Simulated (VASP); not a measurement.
# LiCl: G0W0 on PBE

LiCl, Fm-3m (no. 225), 2 atoms in the cell. PBE, GW; PAW potentials Cl_GW, Li_GW (PBE set).

GW scheme: G0W0; Iterations: 1; Orbital cutoff (eV): 300; Response cutoff (eV): 200; Frequency points: 96; Procedure: three steps, all bands.

## Input

INCAR.step1:
```
PREC = Accurate
ENCUT = 300
ISMEAR = 0
SIGMA = 0.05
LASPH = True
LREAL = False
GGA = PE
ALGO = Normal
EDIFF = 1E-8
NELM = 150
LWAVE = True
LCHARG = False
KPAR = 4
```

INCAR.step2, as INCAR.step1 but for:
```
- ALGO = Normal
- NELM = 150
+ ALGO = Exact
+ NELM = 1
+ ISTART = 1
+ NBANDS = 400
+ LOPTICS = True
```

INCAR.step3:
```
PREC = Accurate
ENCUT = 300
ISMEAR = 0
SIGMA = 0.05
LASPH = True
LREAL = False
GGA = PE
ALGO = EVGW0
NBANDS = 400
NBANDSGW = 8
ENCUTGW = 200
NOMEGA = 96
PRECFOCK = Fast
ISTART = 1
LWAVE = False
LCHARG = False
NELMGW = 1
OMEGAMAX = 30
KPAR = 4
```

KPOINTS:
```
k-points
0
Gamma
  3 3 3
```

POSCAR:
```
LiCl
1.0
    0.0000000000      2.5647700000      2.5647700000
    2.5647700000      0.0000000000      2.5647700000
    2.5647700000      2.5647700000      0.0000000000
Cl Li
1 1
Direct
    0.5000000000      0.5000000000      0.5000000000
    0.0000000000      0.0000000000      0.0000000000
```

Commands (each step's output is kept before the next begins):
```
cat potpaw_PBE.64/Cl_GW/POTCAR potpaw_PBE.64/Li_GW/POTCAR > POTCAR
cp INCAR.step1 INCAR
mpirun -np 4 vasp_std > vasp.out
cp INCAR.step2 INCAR
mpirun -np 4 vasp_std > vasp.out
cp INCAR.step3 INCAR
mpirun -np 4 vasp_std > vasp.out
```

## Result

- Quasiparticle gap on the mesh (eV): 8.94
- Gap of the starting point on the mesh (eV): 6.31
- Quasiparticle gap at the zone centre (eV): 8.94
- Starting gap at the zone centre (eV): 6.31
- Correction of the gap between the band edges on the mesh (eV): 2.63
- Shift of the valence top (eV): -1.92
- Shift of the conduction bottom (eV): 0.71
- Z of the valence top at the zone centre: 0.80
- Static dielectric constant, RPA: 3.1

Levels near the gap:

| k point | band | start (eV) | quasiparticle (eV) |
|---|---|---|---|
| 0 0 0 | 1 | -14.31 | -16.07 |
| 0 0 0 | 2 | -0.91 | -2.83 |
| 0 0 0 | 3 | -0.91 | -2.83 |
| 0 0 0 | 4 | -0.91 | -2.83 |
| 0 0 0 | 5 | 5.40 | 6.11 |
| 0 0 0 | 6 | 10.91 | 11.98 |
| 0 0 0 | 7 | 10.91 | 11.98 |
| 0 0 0 | 8 | 10.91 | 11.98 |

Limits: the mesh is coarse: neither the gap nor the screening is converged.

VASP 6.6.1 took 16 s on 4 cores (Intel Xeon Platinum 8259CL @ 2.50GHz (Skylake/Cascade Lake)), a shared host.
